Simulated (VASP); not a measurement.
# Si16C15F (a cell with a defect) in VASP: a series of runs

Si16C15F (a cell with a defect) is run at these levels: PBE, LDA; tasks: single point.

Everything below comes from runs of VASP 6.6.1. Logs are shortened: lines on timing, memory, paths and dates and some standing lists are left out, and cuts for length are marked.

## (1) The cell of the first run

The cell holds a defect, 32 atoms: a = 7.586 Å, b = 7.586 Å, c = 7.586 Å, α = 109.47°, β = 109.47°, γ = 109.47°.

## (2) Single point, PBE

INCAR reads:

```
PREC = Accurate
ENCUT = 520
EDIFF = 1E-6
ISMEAR = 0
SIGMA = 0.01
LREAL = Auto
LASPH = T
NELM = 120
ALGO = Normal
ISIF = 2
LWAVE = F
LCHARG = T
GGA = PE
LELF = T
LVHAR = T
NBANDS = 88
NELECT = 132.0
GGA_COMPAT = F
```

KPOINTS reads:

```
Automatic mesh
0
Gamma
  1 1 1
  0.25 0.25 0.25
```

POSCAR reads:

```
Si16C15F
1.0
   -4.3797050000      4.3797050000     -4.3797050000
    4.3797050000      4.3797050000      4.3797050000
    4.3797050000     -4.3797050000     -4.3797050000
Si C F
16 15 1
Direct
   -0.0020331230     -0.0115371250      0.7480773829
   -0.0026025965      0.2490014605      0.5014148128
   -0.0039095638      0.5022766630      0.2492020794
   -0.0004453109      0.7509914446     -0.0083830091
    0.2456364764     -0.0043421819      0.4930391057
    0.2195655043      0.2490270294      0.2454149316
    0.2584177428      0.5094339344      0.0085262772
    0.2414973587      0.7511888471      0.7498329430
    0.5004033494     -0.0919294406      0.2507084673
    0.4950835365      0.2490078481     -0.0290366055
    0.4989948180      0.5023753777      0.7464087746
    0.4975177207      0.7470591164      0.4895927484
    0.7428354437     -0.0042210721     -0.0040345625
    0.7510679023      0.2490044412      0.7478821083
    0.8413305847      0.5899730497      0.5916363586
    0.7392598401      0.7468504278      0.2476000877
   -0.0046003452      0.0021348560      0.0008914466
    0.0009613187      0.2489473418      0.7512715742
    0.0054148220      0.4959000248      0.4950895224
   -0.0024142208      0.7489418396      0.2478177141
    0.2507170206      0.0022378406      0.7454505167
    0.2504739182      0.2490308801      0.4964467194
    0.2422414659      0.4958891899      0.2477613361
    0.2430309558      0.7452994270     -0.0067578763
    0.4978784074      0.0022341116      0.5088222859
    0.4974660670      0.4957468689     -0.0078393116
    0.4976833041      0.7490409856      0.7478454596
    0.7585492069      0.0021565829      0.2481886141
    0.7461892937      0.2490232428      0.0007880841
    0.7446904846      0.4958219264      0.7555954380
    0.7466637237      0.7526878594      0.4968841388
    0.4547013696      0.2490722148      0.2014775429
```

Potentials or basis: VASP PAW PBE potentials, release 64 (Si, C, F).

Started as:

```bash
cat potpaw_PBE.64/Si/POTCAR potpaw_PBE.64/C/POTCAR potpaw_PBE.64/F/POTCAR > POTCAR
mpirun -np 1 vasp_std > vasp.out
```

OUTCAR:

```text
PREC = Accurate
   ENCUT = 520
   EDIFF = 1E-6
   ISMEAR = 0
   LREAL = Auto
   LASPH = T
   NELM = 120
   ISIF = 2
   GGA = PE
   NELECT = 132.0

 ion  position               nearest neighbor table
   1  0.998  0.988  0.748-  31 1.87  21 1.89  17 1.89  18 1.96  15 2.50   8 2.98   4 2.98  10 3.09
                             6 3.09  12 3.10  16 3.10   5 3.11  13 3.12   2 3.14  14 3.14
   2  0.997  0.249  0.501-  28 1.87  19 1.87  18 1.89  22 1.93   6 2.97  14 3.05   5 3.11  11 3.11
                            16 3.11   8 3.11  13 3.13   3 3.13   7 3.14   1 3.14
   3  0.996  0.502  0.249-  19 1.86  20 1.87  23 1.89  29 1.90   6 2.96   5 3.06   8 3.10  14 3.11
                            16 3.11  12 3.11  10 3.11   7 3.12   2 3.13   4 3.14  13 3.14
   4  1.000  0.751  0.992-  24 1.86  30 1.89  17 1.89  20 1.95  15 2.50   1 2.98   8 3.00   6 3.09
                            11 3.10   7 3.10   5 3.11  13 3.11  14 3.11   3 3.14
   5  0.246  0.996  0.493-  25 1.86  20 1.87  21 1.89  22 1.90  10 2.96   3 3.06  12 3.10   8 3.11
                             4 3.11   2 3.11   6 3.11   1 3.11  14 3.13  16 3.14  11 3.14
   6  0.220  0.249  0.245-  23 1.82  17 1.82  22 1.84  32 1.92   3 2.96  13 2.96   2 2.97   7 3.09
                             1 3.09  12 3.09   4 3.09  11 3.11   5 3.11
   7  0.258  0.509  0.009-  24 1.87  26 1.89  23 1.89  18 1.96   9 2.50  16 2.98  12 2.98  10 3.09
                             6 3.09   4 3.10   8 3.10  11 3.11   3 3.12   2 3.14  14 3.14
   8  0.241  0.751  0.750-  24 1.86  19 1.89  21 1.89  27 1.95  15 2.50   1 2.98   4 3.00  10 3.09
                             3 3.10   7 3.10  13 3.11   5 3.11   2 3.11  11 3.14
   9  0.500  0.908  0.251-  24 1.84  25 1.86  28 1.86   7 2.50  12 2.50  16 2.50
  10  0.495  0.249  0.971-  26 1.82  21 1.82  29 1.84  32 1.87  11 2.96   5 2.96  14 2.97   7 3.09
                             1 3.09   8 3.09  16 3.09  13 3.11   3 3.11
  11  0.499  0.502  0.746-  30 1.86  27 1.87  26 1.89  22 1.90  10 2.96  13 3.06   4 3.10  16 3.11
                            12 3.11   2 3.11   6 3.11   7 3.11  14 3.13   8 3.14   5 3.14
  12  0.498  0.747  0.490-  31 1.86  25 1.89  23 1.89  27 1.95   9 2.50   7 2.98  16 3.00   6 3.09
                             5 3.10   1 3.10  11 3.11   3 3.11  14 3.11  13 3.14
  13  0.743  0.996  0.996-  28 1.86  27 1.87  17 1.89  29 1.90   6 2.96  11 3.06  16 3.10  14 3.11
                             8 3.11   4 3.11  10 3.11   1 3.12   2 3.13  12 3.14   3 3.14
  14  0.751  0.249  0.748-  25 1.87  30 1.87  18 1.89  29 1.93  10 2.97   2 3.05  13 3.11   3 3.11
                            12 3.11   4 3.11   5 3.13  11 3.13   7 3.14   1 3.14
  15  0.841  0.590  0.592-  31 1.84  30 1.86  19 1.86   1 2.50   4 2.50   8 2.50
  16  0.739  0.747  0.248-  31 1.86  28 1.89  26 1.89  20 1.95   9 2.50   7 2.98  12 3.00  10 3.09
                            13 3.10   1 3.10  11 3.11   3 3.11   2 3.11   5 3.14
  17  0.995  0.002  0.001-   6 1.82  13 1.89   1 1.89   4 1.89
  18  0.001  0.249  0.751-   2 1.89  14 1.89   7 1.96   1 1.96
  19  0.005  0.496  0.495-  15 1.86   3 1.86   2 1.87   8 1.89
  20  0.998  0.749  0.248-   3 1.87   5 1.87   4 1.95  16 1.95
  21  0.251  0.002  0.745-  10 1.82   5 1.89   1 1.89   8 1.89
  22  0.250  0.249  0.496-   6 1.84  11 1.90   5 1.90   2 1.93
  23  0.242  0.496  0.248-   6 1.82   3 1.89   7 1.89  12 1.89
  24  0.243  0.745  0.993-   9 1.84   4 1.86   8 1.86   7 1.87
  25  0.498  0.002  0.509-   9 1.86   5 1.86  14 1.87  12 1.89
  26  0.497  0.496  0.992-  10 1.82  11 1.89   7 1.89  16 1.89
  27  0.498  0.749  0.748-  11 1.87  13 1.87  12 1.95   8 1.95
  28  0.759  0.002  0.248-   9 1.86  13 1.86   2 1.87  16 1.89
  29  0.746  0.249  0.001-  10 1.84  13 1.90   3 1.90  14 1.93
  30  0.745  0.496  0.756-  15 1.86  11 1.86  14 1.87   4 1.89
  31  0.747  0.753  0.497-  15 1.84  12 1.86  16 1.86   1 1.87
  32  0.455  0.249  0.201-  10 1.87   6 1.92

  LATTYP: Found a body centered cubic cell.
 ALAT       =     8.7594100000

  Lattice vectors:

 A1 = (  -4.3797050000,   4.3797050000,  -4.3797050000)
 A2 = (   4.3797050000,   4.3797050000,   4.3797050000)
 A3 = (   4.3797050000,  -4.3797050000,  -4.3797050000)

Analysis of symmetry for initial positions (statically):
=====================================================================
 Subroutine PRICEL returns:
 Original cell was already a primitive cell.

 Routine SETGRP: Setting up the symmetry group for a
 body centered cubic supercell.

 Subroutine GETGRP returns: Found  1 space group operations
 (whereof  1 operations were pure point group operations)
 out of a pool of 48 trial point group operations.

The static configuration has the point symmetry C_1 .

Analysis of symmetry for dynamics (positions and initial velocities):
=====================================================================
 Subroutine PRICEL returns:
 Original cell was already a primitive cell.

 Routine SETGRP: Setting up the symmetry group for a
 body centered cubic supercell.

 Subroutine GETGRP returns: Found  1 space group operations
 (whereof  1 operations were pure point group operations)
 out of a pool of 48 trial point group operations.

The dynamic configuration has the point symmetry C_1 .

 Subroutine INISYM returns: Found  1 space group operations
 (whereof  1 operations are pure point group operations),
 and found     1 'primitive' translations

----------------------------------------------------------------------------------------

                                     Primitive cell

  volume of cell :     336.0428

  direct lattice vectors                    reciprocal lattice vectors
    -4.379705000  4.379705000 -4.379705000     0.000000000  0.114162940 -0.114162940
     4.379705000  4.379705000  4.379705000     0.114162940  0.114162940  0.000000000
     4.379705000 -4.379705000 -4.379705000     0.114162940  0.000000000 -0.114162940

  length of vectors
     7.585871582  7.585871582  7.585871582     0.161450778  0.161450778  0.161450778

  position of ions in fractional coordinates (direct lattice)
     0.997966877  0.988462875  0.748077383
     0.997397404  0.249001460  0.501414813
     0.996090436  0.502276663  0.249202079
     0.999554689  0.750991445  0.991616991
     0.245636476  0.995657818  0.493039106
     0.219565504  0.249027029  0.245414932
[... 24 lines left out ...]
     0.746663724  0.752687859  0.496884139
     0.454701370  0.249072215  0.201477543

  ion indices of the primitive-cell ions
   primitive index   ion index
                 1           1
                 2           2
                 3           3
                 4           4
                 5           5
                 6           6
[... 24 lines left out ...]
                31          31
                32          32

----------------------------------------------------------------------------------------

 KPOINTS: Automatic mesh

Automatic generation of k-mesh.
 Grid dimensions read from file:
 generate k-points for:    1    1    1

 Generating k-lattice:

  Cartesian coordinates                     Fractional coordinates (reciprocal lattice)
     0.000000000  0.114162940 -0.114162940     1.000000000  0.000000000  0.000000000
     0.114162940  0.114162940  0.000000000     0.000000000  1.000000000  0.000000000
     0.114162940  0.000000000 -0.114162940     0.000000000  0.000000000  1.000000000

  Length of vectors
     0.161450778  0.161450778  0.161450778

  Shift w.r.t. Gamma in fractional coordinates (k-lattice)
     0.250000000  0.250000000  0.250000000

 Subroutine IBZKPT returns following result:
 ===========================================

 Found      1 irreducible k-points:

 Following reciprocal coordinates:
            Coordinates               Weight
  0.250000  0.250000  0.250000      2.000000
   k-points           NKPTS =      1   k-points in BZ     NKDIM =      1   number of bands    NBANDS=     88
   number of dos      NEDOS =    301   number of ions     NIONS =     32
   total plane-waves  NPLWV = 175616
   dimension x,y,z NGX =    56 NGY =   56 NGZ =   56
   dimension x,y,z NGXF=   112 NGYF=  112 NGZF=  112
   ions per type =              16  15   1
   NGX,Y,Z   is equivalent  to a cutoff of  12.27, 12.27, 12.27 a.u.
   NGXF,Y,Z  is equivalent  to a cutoff of  24.55, 24.55, 24.55 a.u.
 SYSTEM =  unknown system
   PREC   = accura    normal or accurate (medium, high low for compatibility)
   ISTART =      0    job   : 0-new  1-cont  2-samecut
   ICHARG =      2    charge: 1-file 2-atom 10-const
   ISPIN  =      1    spin polarized calculation?
   LNONCOLLINEAR =      F non collinear calculations
   LSORBIT =      F    spin-orbit coupling
   LASPH  =      T    aspherical Exc in radial PAW
   ENCUT  =  520.0 eV  38.22 Ry    6.18 a.u.  14.10 14.10 14.10*2*pi/ulx,y,z
   NELM   =    120;   NELMIN=  2; NELMDL= -5     # of ELM steps
   EDIFF  = 0.1E-05   stopping-criterion for ELM
   LREAL  =      T    real-space projection
   EDIFFG = 0.1E-04   stopping-criterion for IOM
   NSW    =      0    number of steps for IOM
   IBRION =     -1    ionic relax: 0-MD 1-quasi-New 2-CG
   NFREE  =      0    steps in history (QN), initial steepest desc. (CG)
   ISIF   =      2    stress and relaxation
   ISYM   =      2    0-nonsym 1-usesym 2-fastsym
   POTIM  = 0.5000    time-step for ionic-motion
   TEBEG  =    0.0;   TEEND  =   0.0 temperature during run
   PSTRESS=    0.0 pullay stress
   NELECT =     132.0000    total number of electrons
   NUPDOWN=      -1.0000    fix difference up-down
   EMIN   =  10.00;   EMAX   =-10.00  energy-range for DOS
   EFERMI =   0.00;   METHOD = LEGACY
   ISMEAR =     0;   SIGMA  =   0.01  broadening in eV -4-tet -1-fermi 0-gaus
   EFERMI_NEDOS =   21; number of points for ismear=-14 and -15
   IALGO  =     38    algorithm
   IMIX   =      4    mixing-type and parameters
     AMIX     =   0.40;   BMIX     =  1.00
     AMIX_MAG =   1.60;   BMIX_MAG =  1.00
  volume/ion in A,a.u.               =      10.50        70.87
  Fermi-wavevector in a.u.,A,eV,Ry     =   1.198951  2.265688 19.558137  1.437483
  Thomas-Fermi vector in A             =   2.334826
   LORBIT       =      0    0 simple, 1 ext, 2 COOP (PROOUT), +10 PAW based schemes
   GGA     = PE    functional components
   LHFCALC =     F    Hartree Fock is set to
   AEXX    =    0.0000 exact exchange contribution
   IVDW    =     0    specifies the selected vdW correction
   LEPSILON=     F    determine dielectric tensor
   LRPA    =     F    only Hartree local field effects (RPA)
 non-spin polarized calculation
 Gauss-broadening in eV      SIGMA  =   0.01
  energy-cutoff  :      520.00
  volume of cell :      336.04
 maximum number of plane-waves:      9024
 NGX is ok and might be reduce to    56
   NGX = 29   NGY = 29   NGZ = 29

 number of electron     131.9999999 magnetization

 Free energy of the ion-electron system (eV)
  ---------------------------------------------------
  ext. energy  EPLUGINS =         0.00000000
  ---------------------------------------------------
  free energy    TOTEN  =      -219.55641340 eV

  energy without entropy =     -219.55641340  energy(sigma->0) =     -219.55641340

 E-fermi :   9.6918     XC(G=0): -11.2799

 val. band max:        9.6200185547   @ k =   0.2500   0.2500   0.2500
 cond. band min:      10.4075667638   @ k =   0.2500   0.2500   0.2500
 fundamental gap:      0.7875482091
 Fermi energy:         9.6917516576

 k-point     1 :       0.2500    0.2500    0.2500
  band No.  band energies     occupation
      1     -17.8327      2.00000
      2      -6.4758      2.00000
      3      -6.4749      2.00000
      4      -6.4414      2.00000
      5      -5.9846      2.00000
      6      -4.0374      2.00000
[... 70 lines left out ...]
     77      12.5951      0.00000
     78      13.2690      0.00000
 [bands above 78 left out]

------------------------ aborting loop because EDIFF is reached ----------------------------------------

  FORCE on cell =-STRESS in cart. coord.  units (eV):
  Direction    XX          YY          ZZ          XY          YZ          ZX
  --------------------------------------------------------------------------------------
  -------------------------------------------------------------------------------------
  Total       23.6034323     23.6040142     27.8598499      2.6188971      0.0619746     -0.0519707
  in kB      112.5359222    112.5386968    132.8295758     12.4863198      0.2954812     -0.2477848
  external PRESSURE =     119.3013983 kB  Pullay stress =       0.0000000 kB

 VOLUME and BASIS-vectors are now :
 -----------------------------------------------------------------------------
  energy-cutoff  :      520.00
  volume of cell :      336.04
      direct lattice vectors                 reciprocal lattice vectors
    -4.379705000  4.379705000 -4.379705000     0.000000000  0.114162940 -0.114162940
     4.379705000  4.379705000  4.379705000     0.114162940  0.114162940  0.000000000
     4.379705000 -4.379705000 -4.379705000     0.114162940  0.000000000 -0.114162940

 POSITION                                       TOTAL-FORCE (eV/Angst)
 -----------------------------------------------------------------------------------
      3.23473      5.42362     -3.31798         0.005929      0.003256      0.003010
     -1.08170      3.26281     -5.47380        -0.008440      0.013450      0.013778
     -1.07133      5.47097     -3.25419        -0.001452     -0.008656     -0.009216
      3.25436      3.32389     -5.43162        -0.009052      0.000067      0.007327
      5.44424      3.27714      1.12551         0.010341     -0.001367     -0.003051
      1.20388      0.97745     -0.94581         0.031810     -0.035536      0.025097
[... 24 lines left out ...]
      2.20259      4.39051     -2.14982        -0.007859     -0.006214     -0.015641
     -0.01818      2.19991     -1.78301         0.009169     -0.010885     -0.029730
 -----------------------------------------------------------------------------------
    total drift:                                0.020414      0.022457     -0.063794

  FREE ENERGIE OF THE ION-ELECTRON SYSTEM (eV)
  ---------------------------------------------------
  free  energy   TOTEN  =      -219.5564133978 eV

  energy  without entropy=     -219.5564133978  energy(sigma->0) =     -219.55641340
```

Run time: 92 s. Hardware: 1 thread of Intel Xeon (Emerald Rapids), shared host; peak memory 0.4 GiB.

Results:

```yaml
Free_energy: -219.5564 eV
Largest_force: 0.064 eV/Å
```

Forces in eV/Å, atoms in the order of the input:
```
Si   0.006  0.003  0.003
Si  -0.008  0.013  0.014
Si  -0.001 -0.009 -0.009
Si  -0.009  0.000  0.007
Si   0.010 -0.001 -0.003
Si   0.032 -0.036  0.025
Si  -0.004 -0.005  0.003
Si  -0.005 -0.011  0.010
Si   0.003  0.007  0.005
Si  -0.040  0.038  0.033
Si  -0.008 -0.006 -0.005
Si  -0.003  0.009 -0.002
Si  -0.003  0.005 -0.005
Si   0.012 -0.005  0.012
Si  -0.006 -0.002  0.005
Si   0.011 -0.001  0.003
C   -0.004  0.009 -0.009
C    0.003  0.000 -0.013
C    0.006 -0.008  0.006
C    0.002  0.005 -0.001
C    0.004 -0.008 -0.009
C    0.011 -0.013 -0.014
C   -0.009  0.008 -0.004
C    0.009  0.007 -0.006
C   -0.013  0.011  0.006
C    0.012 -0.003 -0.008
C    0.008  0.002  0.000
C    0.010 -0.010  0.006
C   -0.013  0.014 -0.002
C   -0.014  0.004 -0.002
C   -0.008 -0.006 -0.016
F    0.009 -0.011 -0.030
```

Caveat: the k points lie up to 1.01 Å⁻¹ apart, too coarse for converged energies, forces and pressures; the cell carries a net charge on a neutralising background, which shifts energy and pressure; the cell is charged against a uniform background, so pressure and absolute levels hang on convention.

(Continued in part 2 of 2.)
